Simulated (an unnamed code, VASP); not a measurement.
# Cross-check of HgF2 between VASP and the unnamed code, part 2 of 2

Aim: how closely do two programs agree when they are given the same cell, functional and k mesh? The cell is taken from a series of runs on this material, whose earlier steps may have relaxed, scaled, displaced or heated it; both programs get it as it stands.

VASP 6.6.1 and the unnamed code.

So far: The structure; the unnamed code: relaxation of cell and atoms, BLYP; VASP: relaxation of cell and atoms, BLYP.

**3. VASP: relaxation of cell and atoms, BLYP (continued)**

Level of this step: VASP Kohn-Sham DFT of a periodic cell, BLYP, VASP PAW PBE potentials, recommended; plane waves and PAW (Hg, F) (VASP).

Numbers of over 12 decimals in the logs are rounded to 6 here.

OUTCAR, selected parts (step 3):

```text
 ion  position               nearest neighbor table
   1  0.000  0.000  0.000-   2 2.40   3 2.40   3 2.40   3 2.40   3 2.40   2 2.40   2 2.40   2 2.40

   2  0.250  0.250  0.250-   1 2.40   1 2.40   1 2.40   1 2.40
   3  0.750  0.750  0.750-   1 2.40   1 2.40   1 2.40   1 2.40

----------------------------------------------------------------------------------------

  volume of cell :      42.5079

  direct lattice vectors                    reciprocal lattice vectors
     0.000000000  2.770000000  2.770000000    -0.180505415  0.180505415  0.180505415
     2.770000000  0.000000000  2.770000000     0.180505415 -0.180505415  0.180505415
     2.770000000  2.770000000  0.000000000     0.180505415  0.180505415 -0.180505415

 Following reciprocal coordinates:
            Coordinates               Weight
  0.000000  0.000000  0.000000      1.000000
  0.125000  0.000000  0.000000      8.000000
  0.250000  0.000000  0.000000      8.000000
  0.375000  0.000000  0.000000      8.000000
  0.500000  0.000000  0.000000      4.000000
  0.125000  0.125000  0.000000      6.000000
  0.250000  0.125000  0.000000     24.000000
  0.375000  0.125000  0.000000     24.000000
  0.500000  0.125000  0.000000     24.000000
 -0.375000  0.125000  0.000000     24.000000
 -0.250000  0.125000  0.000000     24.000000
 -0.125000  0.125000  0.000000     12.000000
  0.250000  0.250000  0.000000      6.000000
  0.375000  0.250000  0.000000     24.000000
  0.500000  0.250000  0.000000     24.000000
 -0.375000  0.250000  0.000000     24.000000
 -0.250000  0.250000  0.000000     12.000000
  0.375000  0.375000  0.000000      6.000000
  0.500000  0.375000  0.000000     24.000000
 -0.375000  0.375000  0.000000     12.000000
  0.500000  0.500000  0.000000      3.000000
  0.375000  0.250000  0.125000     24.000000
  0.500000  0.250000  0.125000     48.000000
 -0.375000  0.250000  0.125000     24.000000
 [... further k-points ...]
[...]
6      -5.3230      2.00000
      7      -4.6608      2.00000
      8      -3.8306      2.00000
      9      -3.1495      2.00000
     10      -3.1495      2.00000
     11      -1.8837      2.00000
     12      -1.7802      2.00000
     13      -1.7802      2.00000
     14       1.3774      0.00000
     15       7.7774      0.00000
     16      10.5027      0.00000
     17      10.5027      0.00000

 k-point    14 :       0.3750    0.2500    0.0000
  band No.  band energies     occupation
      1     -21.7143      2.00000
      2     -21.4094      2.00000
      3      -5.6866      2.00000
      4      -5.6281      2.00000
      5      -5.4808      2.00000
      6      -5.0384      2.00000
      7      -4.6364      2.00000
      8      -4.1400      2.00000
      9      -3.4424      2.00000
     10      -3.3395      2.00000
     11      -2.0948      2.00000
     12      -1.8763      2.00000
     13      -1.7561      2.00000
     14       2.1537      0.00000
     15       7.3733      0.00000
     16      10.4066      0.00000
     17      10.7393      0.00000

 k-point    15 :       0.5000    0.2500    0.0000
  band No.  band energies     occupation
      1     -21.6243      2.00000
      2     -21.4865      2.00000
      3      -5.7329      2.00000
      4      -5.5067      2.00000
      5      -5.2750      2.00000
      6      -4.7355      2.00000
      7      -4.6866      2.00000
      8      -4.4341      2.00000
      9      -3.5791      2.00000
     10      -3.3851      2.00000
     11      -2.5233      2.00000
     12      -1.9661      2.00000
     13      -1.7305      2.00000
     14       2.7999      0.00000
     15       7.3297      0.00000
     16       9.7167      0.00000
     17      11.0204      0.00000

 k-point    16 :      -0.3750    0.2500    0.0000
  band No.  band energies     occupation
      1     -21.5781      2.00000
      2     -21.5323      2.00000
      3      -5.7091      2.00000
      4      -5.4791      2.00000
      5      -5.0816      2.00000
      6      -4.8932      2.00000
      7      -4.7650      2.00000
      8      -4.5019      2.00000
      9      -3.3876      2.00000
     10      -3.1866      2.00000
     11      -2.9164      2.00000
     12      -2.0038      2.00000
     13      -1.7277      2.00000
     14       2.8877      0.00000
     15       7.5586      0.00000
     16       9.2021      0.00000
     17      11.2242      0.00000

 [... further k-points ...]

------------------------ aborting loop because EDIFF is reached ----------------------------------------

  FORCE on cell =-STRESS in cart. coord.  units (eV):
  Direction    XX          YY          ZZ          XY          YZ          ZX
  --------------------------------------------------------------------------------------
  augment    73.74683    73.74683    73.74683    -0.00007    -0.00007    -0.00007
  -------------------------------------------------------------------------------------
  Total       -0.0053776     -0.0053776     -0.0053776     -0.0000000     -0.0000000      0.0000000
  in kB       -0.1840359     -0.1840359     -0.1840359     -0.0000000     -0.0000000      0.0000000
  external PRESSURE =      -0.1840359 kB  Pullay stress =       0.0000000 kB

 VOLUME and BASIS-vectors are now :
 -----------------------------------------------------------------------------
  energy-cutoff  :      600.00
  volume of cell :       46.82
      direct lattice vectors                 reciprocal lattice vectors
    -0.000000000  2.860587404  2.860587404    -0.174789276  0.174789276  0.174789276
     2.860587404 -0.000000000  2.860587404     0.174789276 -0.174789276  0.174789276
     2.860587404  2.860587404  0.000000000     0.174789276  0.174789276 -0.174789276

 POSITION                                       TOTAL-FORCE (eV/Angst)
 -----------------------------------------------------------------------------------
      0.00000      0.00000      0.00000        -0.000000     -0.000000     -0.000000
      1.43029      1.43029      1.43029         0.000000     -0.000000     -0.000000
      4.29088      4.29088      4.29088         0.000000      0.000000      0.000000
 -----------------------------------------------------------------------------------
    total drift:                                0.000000     -0.000000      0.000000

  FREE ENERGIE OF THE ION-ELECTRON SYSTEM (eV)
  ---------------------------------------------------
  free  energy   TOTEN  =        -7.4908502400 eV

  energy  without entropy=       -7.4908502400  energy(sigma->0) =       -7.49085024

 reached required accuracy - stopping structural energy minimisation

[... 8 further parts left out ...]
```

**4. Side by side**

Known differences besides the potentials themselves: the data sets hold 34 valence electrons in the unnamed code (on its default PAW (the set named soft_2) files) and 26 in VASP; the cutoff is 420 eV in the unnamed code and 600 eV in VASP; the unnamed code makes its cores anew for this functional, VASP keeps those of its PBE data sets; VASP's log shows a relativistic correction to its local exchange, the unnamed code's none; the unnamed code adds a Pulay correction to the stress that steers its cell, VASP none. Total energies have different zeros and are not compared.

Compared:

| quantity | unnamed code | VASP | difference |
| --- | --- | --- | --- |
| volume (Å³) | 46.50 | 46.82 | -0.67 % |
| edge a after relaxation, in the typed setting (Å) | 4.036 | 4.045 | -0.22 % |

**5. What came out**

| Quantity | Value |
| --- | --- |
| difference in volume (relaxation of cell and atoms, BLYP) | -0.67 % |

**Reading.** The difference in volume is -0.67 % (relaxation of cell and atoms, BLYP), within the 1.2 % picked in this series as the mark of a large difference, as far as the stopping tolerances let one tell. The data sets hold unlike numbers of valence electrons (34 in the unnamed code and 26 in VASP), so part of the differences may come from the potentials. How closely two codes agree says nothing of how well the functional describes the real material.

Measured cost of the runs behind these results (cell relaxation, BLYP, HgF2, 3 atoms, k-mesh 8×8×8), on shared hosts:

| program | cutoff | hardware | wall time |
| --- | --- | --- | --- |
| VASP | 600 eV | 1 MPI rank of an x86-64 processor (model not recorded) | not given |
| unnamed code | 420 eV | 4 threads of Arm Neoverse V1 | 7.3 s |

[Lines on the potential files, build, host, timing and source positions are cut from VASP's logs without a mark.]

[Logs are printed without paths, hosts, clocks, repeated set-up lines and the standing remarks that a program may print on its own settings, such as how far it seeks lower states.]

[Hosts, paths, dates, database ids (printed as entryN), source tags and the programs' standing remarks are cut or masked in the printed files.]

[VASP runs that did not converge can be left out without a line of their own.]
